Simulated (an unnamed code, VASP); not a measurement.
**Cross-check of K (bcc) between VASP and the unnamed code**

Wanted: the spread between two codes on one cell, functional and k mesh. The cell is taken from a series of runs on this material, whose earlier steps may have relaxed, scaled, displaced or heated it; both programs get it as it stands.

Main program and level: unnamed code; plane waves, with VASP 6.6.1 beside it; r2SCAN0.

**1. Set-up**

It takes space group Im-3m (No. 229, cubic). The conventional cell has a = 5.337 Å, b = 5.337 Å, c = 5.337 Å, α = 90.00°, β = 90.00°, γ = 90.00°. K has 8 K at 4.62 Å nearest.

**2. VASP: single point, r2SCAN0**

A single point takes one fixed geometry, so differences don't come from the geometry; what else differs is listed under the comparison.

Lines of VASP's logs that name or quote its potential files are left out.

The run reads the wave functions of an earlier VASP run, which isn't shown here.

Input file INCAR:

```
SYSTEM = K
PREC = Accurate
ENCUT = 400
EDIFF = 1E-06
NELM = 100
ISMEAR = -1
SIGMA = 0.05
LREAL = .FALSE.
ALGO = Normal
LHFCALC = .TRUE.
AEXX = 0.25
METAGGA = R2SCAN
LASPH = .TRUE.
NBANDS = 10
PRECFOCK = Fast
LORBIT = 11
LWAVE = .FALSE.
LCHARG = .FALSE.
KPAR = 8
ISIF = 2
```

Input file POSCAR:

```
K
1.0
   -2.6684300484      2.6684300484      2.6684300484
    2.6684300484     -2.6684300484      2.6684300484
    2.6684300484      2.6684300484     -2.6684300484
K
1
Direct
    0.0000000000      0.0000000000      0.0000000000
```

Input file KPOINTS:

```
Automatic mesh
0
Gamma
6 6 6
0 0 0
```

PAW data sets: K_sv (PBE family, release 64).

Launch:

```console
$ mpirun -np 8 vasp_std
```

Numbers of over 12 decimals in the logs are rounded to 6 here.

Log:

```text
[banner, memory and clock lines left out]
running    8 mpi-ranks, on    1 nodes
 distrk:  each k-point on    1 cores,    8 groups
 distr:  one band on    1 cores,    1 groups

 POSCAR found type information on POSCAR K
 POSCAR found :  1 types and       1 ions
|                                                                             |
|           W    W    AA    RRRRR   N    N  II  N    N   GGGG   !!!           |
|           W    W   A  A   R    R  NN   N  II  NN   N  G    G  !!!           |
|           W    W  A    A  R    R  N N  N  II  N N  N  G       !!!           |
|           W WW W  AAAAAA  RRRRR   N  N N  II  N  N N  G  GGG   !            |
|           WW  WW  A    A  R   R   N   NN  II  N   NN  G    G                |
|           W    W  A    A  R    R  N    N  II  N    N   GGGG   !!!           |
|                                                                             |
|     For optimal performance we recommend to set                             |
|       NCORE = 2 up to number-of-cores-per-socket                            |
|     NCORE specifies how many cores store one orbital (NPAR=cpu/NCORE).      |
|     This setting can greatly improve the performance of VASP for DFT.       |
|     The default, NCORE=1 might be grossly inefficient on modern             |
|     multi-core architectures or massively parallel machines. Do your        |
|     Unfortunately you need to use the default for GW and RPA                |
|     calculations (for HF NCORE is supported but not extensively tested      |
|     yet).                                                                   |
|                                                                             |

|                                                                             |
|               ----> ADVICE to this user running VASP <----                  |
|                                                                             |
|     You enforced a specific xc type in the INCAR file but a different       |
|     [... a line on the potential file left out ...]
|     I HOPE YOU KNOW WHAT YOU ARE DOING!                                     |
|                                                                             |

 LDA part: xc-table for (None), standard interpolation
 found WAVECAR, reading the header
 POSCAR, INCAR and KPOINTS ok, starting setup
 FFT: planning ... GRIDC
 FFT: planning ... GRID_SOFT
 FFT: planning ... GRID
 reading WAVECAR
 the WAVECAR file was read successfully
 initial charge from wavefunction
 entering main loop
       N       E                     dE             d eps       ncg     rms          rms(c)
DAV:   1    -0.495688260095E+01   -0.49569E+01   -0.43317E-01   426   0.814E+00    0.178E+00
DAV:   2    -0.495953752206E+01   -0.26549E-02   -0.71146E-03   434   0.543E-01    0.108E+00
DAV:   3    -0.495966938807E+01   -0.13187E-03   -0.10179E-03   424   0.260E-01    0.616E-01
DAV:   4    -0.495979659901E+01   -0.12721E-03   -0.25001E-04   398   0.137E-01    0.353E-01
DAV:   5    -0.495986310880E+01   -0.66510E-04   -0.80663E-05   426   0.707E-02    0.205E-01
DAV:   6    -0.495989174874E+01   -0.28640E-04   -0.15927E-05   358   0.340E-02    0.121E-01
DAV:   7    -0.495990304085E+01   -0.11292E-04   -0.56289E-06   358   0.202E-02    0.727E-02
DAV:   8    -0.495990741355E+01   -0.43727E-05   -0.18637E-06   372   0.129E-02    0.439E-02
DAV:   9    -0.495990904657E+01   -0.16330E-05   -0.67371E-07   358   0.793E-03    0.266E-02
DAV:  10    -0.495990959122E+01   -0.54465E-06   -0.25111E-07   336   0.503E-03
   1 F= -.49599096E+01 E0= -.49522942E+01  d E =-.152307E-01
```

From OUTCAR (step 2):

```text
ion  position               nearest neighbor table
   1  0.000  0.000  0.000-

  LATTYP: Found a body centered cubic cell.
 ALAT       =     5.3368600968

 Subroutine GETGRP returns: Found 48 space group operations
 (whereof 48 operations were pure point group operations)

The static configuration has the point symmetry O_h .

 Found     16 irreducible k-points:

   k-points           NKPTS =     16   k-points in BZ     NKDIM =    216   number of bands    NBANDS=     10

   dimension x,y,z NGX =    30 NGY =   30 NGZ =   30
   dimension x,y,z NGXF=    60 NGYF=   60 NGZF=   60

   ENCUT  =  400.0 eV  29.40 Ry    5.42 a.u.   7.54  7.54  7.54*2*pi/ulx,y,z

   NELECT =       9.0000    total number of electrons

 k-points in reciprocal lattice and weights: Automatic mesh
   0.00000000  0.00000000  0.00000000       0.005
   0.16666667  0.00000000  0.00000000       0.056
   0.33333333  0.00000000  0.00000000       0.056
   0.50000000  0.00000000  0.00000000       0.028
   0.16666667  0.16666667  0.00000000       0.111
   0.33333333  0.16666667  0.00000000       0.222
   0.33333333  0.33333333  0.00000000       0.037
   0.16666667  0.16666667  0.16666667       0.037
   0.33333333  0.16666667  0.16666667       0.056
[...]
0.50000000  0.50000000  0.33333333       0.056
   0.50000000  0.50000000  0.50000000       0.005

  exchange ACFDT corr.  =         0.00000000  see jH, gK, PRB 81, 115126

 average (electrostatic) potential at core
       1 -36.8728

 E-fermi :  -0.0844

 k-point     1 :       0.0000    0.0000    0.0000
  band No.  band energies     occupation
      1     -36.7335      2.00000
      2     -18.3035      2.00000
      3     -18.3035      2.00000
      4     -18.3035      2.00000
      5      -3.1576      2.00000
      6       5.3933      0.00000
      7       5.3933      0.00000
      8       5.3933      0.00000
      9       6.3788      0.00000
     10       6.3788      0.00000

 k-point     2 :       0.1667    0.0000    0.0000
  band No.  band energies     occupation
      1     -36.7326      2.00000
      2     -18.3196      2.00000
      3     -18.3087      2.00000
      4     -18.3034      2.00000
      5      -2.7262      2.00000
      6       4.5439      0.00000
      7       4.9181      0.00000
      8       5.6635      0.00000
      9       6.0931      0.00000
     10       6.2441      0.00000

 k-point     3 :       0.3333    0.0000    0.0000
  band No.  band energies     occupation
      1     -36.7308      2.00000
      2     -18.3511      2.00000
      3     -18.3189      2.00000
      4     -18.3031      2.00000
      5      -1.4452      2.00000
      6       2.7313      0.00000
      7       4.2860      0.00000
      8       6.1847      0.00000
      9       6.2781      0.00000
     10       6.4303      0.00000

  Total        0.0398288      0.0398288      0.0398288      0.0000000      0.0000000      0.0000000
  in kB        0.8396158      0.8396158      0.8396158      0.0000000      0.0000000      0.0000000
  external PRESSURE =       0.8396158 kB  Pullay stress =       0.0000000 kB

  energy-cutoff  :      400.00
  volume of cell :       76.00
      direct lattice vectors                 reciprocal lattice vectors
    -2.668430048  2.668430048  2.668430048     0.000000000  0.187376094  0.187376094
     2.668430048 -2.668430048  2.668430048     0.187376094  0.000000000  0.187376094
     2.668430048  2.668430048 -2.668430048     0.187376094  0.187376094  0.000000000

 POSITION                                       TOTAL-FORCE (eV/Angst)
 -----------------------------------------------------------------------------------
      0.00000      0.00000      0.00000         0.000000      0.000000      0.000000
 -----------------------------------------------------------------------------------
    total drift:                               -0.000000     -0.000000     -0.000000

  FREE ENERGIE OF THE ION-ELECTRON SYSTEM (eV)
  ---------------------------------------------------
  free  energy   TOTEN  =        -4.9599095912 eV

  energy  without entropy=       -4.9446788491  energy(sigma->0) =       -4.95229422

 total charge
# of ion       s       p       d       tot
------------------------------------------
    1        1.976   5.668   0.003   7.648

[... 3 further parts left out ...]
```

The k-mesh is coarse for unscreened exact exchange, which converges slowly with it.

**3. The unnamed code: single point, r2SCAN0**

The unnamed code runs on its PAW soft_1 files.

The same cell, functional, mesh and smearing now go to the unnamed code.

Input file input.yaml:

```yaml
crystal:
  lattice:
    - [-2.6684300484, 2.6684300484, 2.6684300484]
    - [2.6684300484, -2.6684300484, 2.6684300484]
    - [2.6684300484, 2.6684300484, -2.6684300484]
  atoms:
    - { symbol: K, position: [0.0, 0.0, 0.0] }
basis:
  ecutwfc: 500
  xc_grid: 2
hamiltonian:
  xc: r2scan0
  pseudopotentials: { kind: paw, paw: { folder: soft_1 } }
kpoints:
  mp_grid: { grid: [6, 6, 6] }
scf:
  occupations: { method: fermi_dirac, width: 0.05 }
  max_iter: 150
output:
  forces: true
  stress: true
checkpoint:
  write: "../K.r2scan0.run"
  compress: false
  write_wavefunctions: false
  write_every: 100000
```

Launch:

```console
$ dft run input.yaml --threads 4 --pin off --max-ram 13189MiB --backend cpu --events-out ev --progress --plain --runs-dir out
```

Log:

```text
Warning: output.stress: scf.convergence.dr2_threshold = 1e-7 eV (the SCF's general default) is looser than the 1e-10 eV advised for a printed stress (1e-10 eV for each atom of the cell: 1). What an SCF threshold leaves in a stress goes as its square root, and in the free energy as the threshold itself, and one threshold admits the most on a small cell: [figures from the program's tests cut] Set scf.convergence.dr2_threshold to 1e-10 eV or tighter. The threshold is an SCF's pass mark: one that does not reach it within its budget of iterations ends unconverged, or closes short of it on a stop that the run arms, and scf.convergence.dr2_threshold's page says what that costs each kind of run
Warning: output.stress: scf.exx.energy_threshold = 1e-6 eV is looser than the 1e-8 eV advised for a stress under a hybrid functional (1e-8 eV for each atom of the cell: 1). Every SCF of the exchange loop can meet its threshold on dr2 while the loop round them stops early: no threshold on dr2 bounds what that leaves in the stress. Set scf.exx.energy_threshold to 1e-8 eV or tighter. The threshold is the loop's pass mark: a loop that does not reach it within its budget of cycles ends unconverged, and scf.exx.energy_threshold's page has the law
Engine: dft, x86_64-unknown-linux-gnu
Pseudopotentials: kind: paw
Pseudopotential: K, paw, valence charge 9, recommended cutoff 500 eV (meta_gga), soft_1/K.paw
Functional definition: r2SCAN0
  parameter a = 0.25
  parameter k0 = 0.174
  parameter k1 = 0.065
  parameter a1 = 4.9479
  exchange = (1 - a)*r2scan_x(k0 = k0, k1 = k1, a1 = a1) + a*exact_x
  correlation = r2scan_c
Crystal: 1 atoms, lattice volume = 76.002 Å³
Basis set: ecut = 500 eV, 1961 PW (Γ), exchange–correlation on 72×72×72 points (8 copies of the dense FFT grid, shifted against one another)
Bands: 9, of which v1, the nominal top of the filled ones, is band 5 counted from 1 (4 counted from 0)
Symmetry: 48 space group operations
Space group: Im-3m (ITA 229), of the structure as read, at distance tolerance 4.2e-5 Å
k-points: 16 of 216
Non-local potential: K, projectors of the file, l = 0: 3, l = 1: 2, l = 2: 2
PAW form: soft (Blöchl's): semilocal exchange-correlation on the pseudo side does not see the compensation charge
PAW frozen core: K, regenerated for the run's functional, and the local potential with it (the file was generated under x = pbe(κ = 0.804, μ = 0.219515), c = pbe(β = 0.066725))
PAW one-centre angular grid: K, 302 points (default); XC on 160 Gauss nodes
Initial density: superposition of atomic densities (chi_scale 0.1, normalization cell)
Initial wavefunctions: pseudopotential atomic-orbital guess
Functional: x = r2scan, c = r2scan; τ floored in thin density (d = 2e-4 eV/Å³), warm-up for x = 0.75 r2scan + 0.25 exact, c = r2scan; τ floored in thin density (d = 2e-4 eV/Å³)
iter 1 solved again at ethr=2.83e-4 eV; its pass at ethr=1.00e-1 eV (dr2=2.55e-2 eV) is discarded
SCF iter   1: F=—  HF=-1542.461905 eV  |F-HF|=—  |Δ(HF+E_count)|=         —  Δρ=4.51e-3  dr2=2.65e-2  dr2_τ=5.97e-4  ethr=2.83e-4  ⟨swp⟩=10.3  Hψ=1264  notcnv=0
preconditioner: auto → none  [insulator: Δε(μ)=0.299 eV  Ē_g=4.560 eV  σ=0.050 eV  W_gap=0.56  n_scr=12 (ndim 8)  ℏωp=4.3 eV  f_vac=0.000  D(μ)=2.20/eV (n_scr^D=12)]
SCF iter   2: F=—  HF=-1542.464423 eV  |F-HF|=—  |Δ(HF+E_count)|=   2.52e-3  Δρ=1.62e-3  dr2=3.68e-3  dr2_τ=2.84e-4  ethr=2.83e-4  ⟨swp⟩=4.2  Hψ=427  notcnv=0  defer=3
iter 3 solved again at ethr=2.85e-6 eV; its pass at ethr=4.08e-5 eV (dr2=2.56e-4 eV) is discarded
SCF iter   3: F=—  HF=-1542.466701 eV  |F-HF|=—  |Δ(HF+E_count)|=   2.28e-3  Δρ=5.71e-4  dr2=2.54e-4  dr2_τ=1.90e-5  ethr=2.85e-6  ⟨swp⟩=2.1  Hψ=599  notcnv=0  defer=1
SCF iter   4: F=—  HF=-1542.467021 eV  |F-HF|=—  |Δ(HF+E_count)|=   3.20e-4  Δρ=5.48e-5  dr2=9.88e-7  dr2_τ=2.77e-7  ethr=2.83e-6  ⟨swp⟩=3.1  Hψ=327  notcnv=0  defer=3
SCF iter   5: F=—  HF=-1542.467023 eV  |F-HF|=—  |Δ(HF+E_count)|=   1.58e-6  Δρ=2.60e-6  dr2=4.43e-9  dr2_τ=4.24e-9  ethr=1.10e-8  ⟨swp⟩=4.1  Hψ=316  notcnv=0  defer=1
SCF iter   6: F=-1542.467023 eV  HF=-1542.467023 eV  |F-HF|=5.55e-11  |Δ(HF+E_count)|=   4.19e-8  Δρ=5.11e-7  dr2=6.56e-11  dr2_τ=4.22e-11  ethr=4.93e-11  ⟨swp⟩=4.3  Hψ=320  notcnv=0  defer=1
SCF 1 converged in 6 iterations: F = -1542.467023 eV  dr2 = 6.56e-11
  greatest PAW one-centre occupation: 0.990 electrons in one spin orbital (limit 2), on the K atom at site 0 (counted from 0), in its partial waves of l = 0
Initial density: handed on by an earlier stage of this run
Initial wavefunctions: those handed on with the density
Functional: x = 0.75 r2scan + 0.25 exact, c = r2scan; τ floored in thin density (d = 2e-4 eV/Å³)
Frozen-core exchange: fock
iter 1 solved again at ethr=3.23e-7 eV; its pass at ethr=1.00e-1 eV (dr2=2.91e-5 eV) is discarded
SCF iter   1: F=—  HF=-1542.357210 eV  |F-HF|=—  |Δ(HF+E_count)|=         —  Δρ=3.90e-4  dr2=4.23e-5  dr2_τ=9.04e-5  ethr=3.23e-7  ⟨swp⟩=10.3  Hψ=1077  notcnv=0
preconditioner: auto → none  [insulator: Δε(μ)=0.540 eV  Ē_g=5.521 eV  σ=0.050 eV  W_gap=0.56  n_scr=12 (ndim 8)  ℏωp=4.3 eV  f_vac=0.000  D(μ)=2.19/eV (n_scr^D=12)]
SCF iter   2: F=—  HF=-1542.357165 eV  |F-HF|=—  |Δ(HF+E_count)|=   4.43e-5  Δρ=1.85e-4  dr2=1.80e-5  dr2_τ=1.11e-6  ethr=3.23e-7  ⟨swp⟩=2.6  Hψ=226  notcnv=0
SCF iter   3: F=—  HF=-1542.357163 eV  |F-HF|=—  |Δ(HF+E_count)|=   2.29e-6  Δρ=7.39e-6  dr2=1.10e-5  dr2_τ=1.54e-8  ethr=7.70e-8  ⟨swp⟩=2.4  Hψ=228  notcnv=0
SCF iter   4: F=—  HF=-1542.357353 eV  |F-HF|=—  |Δ(HF+E_count)|=   1.89e-4  Δρ=1.38e-5  dr2=3.34e-7  dr2_τ=8.00e-9  ethr=5.17e-10  ⟨swp⟩=6.1  Hψ=657  notcnv=0  defer=8
SCF iter   5: F=-1542.357352 eV  HF=-1542.357352 eV  |F-HF|=2.01e-8  |Δ(HF+E_count)|=   2.80e-7  Δρ=3.79e-6  dr2=1.48e-7  dr2_τ=6.93e-10  ethr=5.17e-10  ⟨swp⟩=3.6  Hψ=357  notcnv=0  defer=1
SCF 2 stopped early in 5 iterations: F = -1542.357352 eV  dr2 = 1.48e-7
hybrid outer 1: dexx = +2.208e-4 eV, tail = 9.50e-7 eV
Frozen-core exchange: fock
SCF iter   1: F=—  HF=-1542.357342 eV  |F-HF|=—  |Δ(HF+E_count)|=         —  Δρ=1.72e-5  dr2=9.26e-7  dr2_τ=6.38e-8  ethr=5.28e-8  ⟨swp⟩=6.8  Hψ=553  notcnv=0
preconditioner: auto → none  [insulator: Δε(μ)=0.542 eV  Ē_g=5.529 eV  σ=0.050 eV  W_gap=0.56  n_scr=12 (ndim 8)  ℏωp=4.3 eV  f_vac=0.000  D(μ)=2.19/eV (n_scr^D=12)]
SCF iter   2: F=—  HF=-1542.357342 eV  |F-HF|=—  |Δ(HF+E_count)|=   4.03e-8  Δρ=3.24e-6  dr2=8.45e-7  dr2_τ=1.03e-9  ethr=1.03e-9  ⟨swp⟩=3.0  Hψ=235  notcnv=0
SCF iter   3: F=—  HF=-1542.357365 eV  |F-HF|=—  |Δ(HF+E_count)|=   2.36e-5  Δρ=1.18e-5  dr2=1.01e-7  dr2_τ=1.54e-8  ethr=4.86e-11  ⟨swp⟩=5.1  Hψ=548  notcnv=0  defer=5
SCF iter   4: F=-1542.357365 eV  HF=-1542.357365 eV  |F-HF|=7.48e-9  |Δ(HF+E_count)|=   4.27e-8  Δρ=1.04e-6  dr2=3.17e-9  dr2_τ=3.23e-10  ethr=4.86e-11  ⟨swp⟩=3.5  Hψ=328  notcnv=0  defer=1
SCF 3 converged in 4 iterations: F = -1542.357365 eV  dr2 = 3.17e-9
  Residual-converged pass: ⟨swp⟩=2.6  Hψ=232  notcnv=0  max |occ|·‖R‖ = 2.4e-6 eV (tolerance 2.4e-6 eV)  dr2=3.17e-9  dr2_τ=3.35e-10  dr2_onsite=5.77e-10  max |Δocc| = 4.6e-13
hybrid outer 2: dexx = +1.234e-7 eV, tail = 8.86e-9 eV, Δε = 9.04e-4 eV (about 6.80e-5 eV left of the loop's levels)
hybrid SCF converged: 2 outer / 9 inner (+6 warm-up), last move |dexx| = 1.23e-7 eV, tail = 8.86e-9 eV
Stability not checked: this state was not tested for a lower state beside it, because the functional holds exact exchange (a hybrid, or Hartree-Fock), whose exchange loop this test does not read (fock_operator; see scf.lower_state_search)
Free energy (F): -1542.357365 eV
Frozen-core exchange: fock
Harris-Foulkes:  -1542.357365 eV  (|F-HF|=7.48e-9)
Internal energy: -1542.342133 eV  (E = F + TS)
E sigma→0 (E₀):  -1542.349749 eV
Entropy (-TS):   -0.015232 eV (-15.232 meV/atom)
Fermi energy:    1.733779 eV
--- Per-component energies (eV) ---
  E_band       = -167.802192
  E_kinetic    = 252.821806
  E_local      = -761.935986  (includes V_loc(G=0)·N_el)
  E_nonlocal   = 12.963286
  E_hartree    = 272.241600
  E_xc         = -101.918316
  E_vxc        = -139.474612  (∫ρ·V_xc dr)
  E_exx        = -27.090875  (= α·E_x^exact, valence–valence)
  E_paw        = -791.482668  (= ΣΔE_a)
  E_vpaw       = -29.810154  (= ΣTr[D̂ρ^β])
  E_aug_tail   = -0.000003  (compensation charges beyond the density's cutoff)
  E_vtau       = 7.331894  (kinetic-family band-sum trace: ∫τ·v_τ [+ j·A + Jᵃ·Aᵃ] dr)
  E_ewald      = -397.677409
  E_core_change = -0.263569  (= ΣΔE_core)
  E_smearing   = -0.015232  (= −TS)
  E_closure    = 0.000000  (closes the sum)
  Σ components = -1542.357365   (vs F -1542.357365, Δ=-2.27e-13)
--- Forces (eV/Å), atoms counted from 1 ---
  atom   1  K      0.00000000    -0.00000000     0.00000000
  max |Σ_I F_I| component: 1.25e-30 eV/Å
--- Stress (GPa, compression-positive) ---
        0.093225       0.000000      -0.000000
        0.000000       0.093225      -0.000000
        0.000000      -0.000000       0.093225
  P = ⅓ Tr σ = 0.0932 GPa (0.932 kbar)
--- Band table (eV; the first three rows and the last of 16) ---
  k-point 0: bands = ["-34.8348", "-16.4135", "-16.4135", "-16.4135", "-1.3421", "7.2143", "7.2143"]
  k-point 1: bands = ["-34.8339", "-16.4299", "-16.4188", "-16.4134", "-0.9051", "6.3626", "6.7381"]
  k-point 2: bands = ["-34.8320", "-16.4619", "-16.4292", "-16.4131", "0.3882", "4.5491", "6.1057"]
  k-point 15: bands = ["-34.8282", "-16.4584", "-16.4584", "-16.4584", "4.0971", "4.0971", "5.8367"]
  guard bands above this table: 2 of the run's 9 bands. The solve was not asked for them (output.publish_guard_bands: true or output.eigenvalues: true publishes all)
```

Wall time 8.6 s (4 threads of Intel Xeon Platinum 8488C (Sapphire Rapids), shared host); peak memory 1.4 GiB.

The column dr2 measures how far the density is from self-consistency, as an energy; F and HF (Harris–Foulkes) agree once it is small.

The run ends at a pressure of 0.09 GPa.

**4. Side by side**

Known differences besides the potentials themselves: exact exchange at q = 0 is treated differently, which shows on coarse meshes; VASP keeps PBE cores, the unnamed code makes them for the functional; the cutoff is 500 eV in the unnamed code and 400 eV in VASP; VASP takes a coarser grid for exact exchange (PRECFOCK = Fast). Total energies have different zeros and are not compared.

Compared:

```tsv
quantity	unnamed code	VASP	difference
pressure (GPa)	0.09	0.08	+0.01
```

**5. Results**

| Item | Value |
| --- | --- |
| difference in pressure (single point, r2SCAN0) | 0.0093 GPa |

In words: The difference in pressure is 0.0093 GPa (single point, r2SCAN0), within the 1 GPa picked in this series as the mark of a large difference. Such differences can come from data sets, numerical settings and the points named under the comparisons, not from the functional's error against experiment.

[Lines on the potential files, build, host, timing and source positions are cut from VASP's logs without a mark.]

[Logs are printed without paths, hosts, clocks, repeated set-up lines and the standing remarks that a program may print on its own settings, such as how far it seeks lower states.]

[Hosts, paths, dates, database ids (printed as entryN), source tags and the programs' standing remarks are cut or masked in the printed files.]

[VASP runs that did not converge can be left out without a line of their own.]
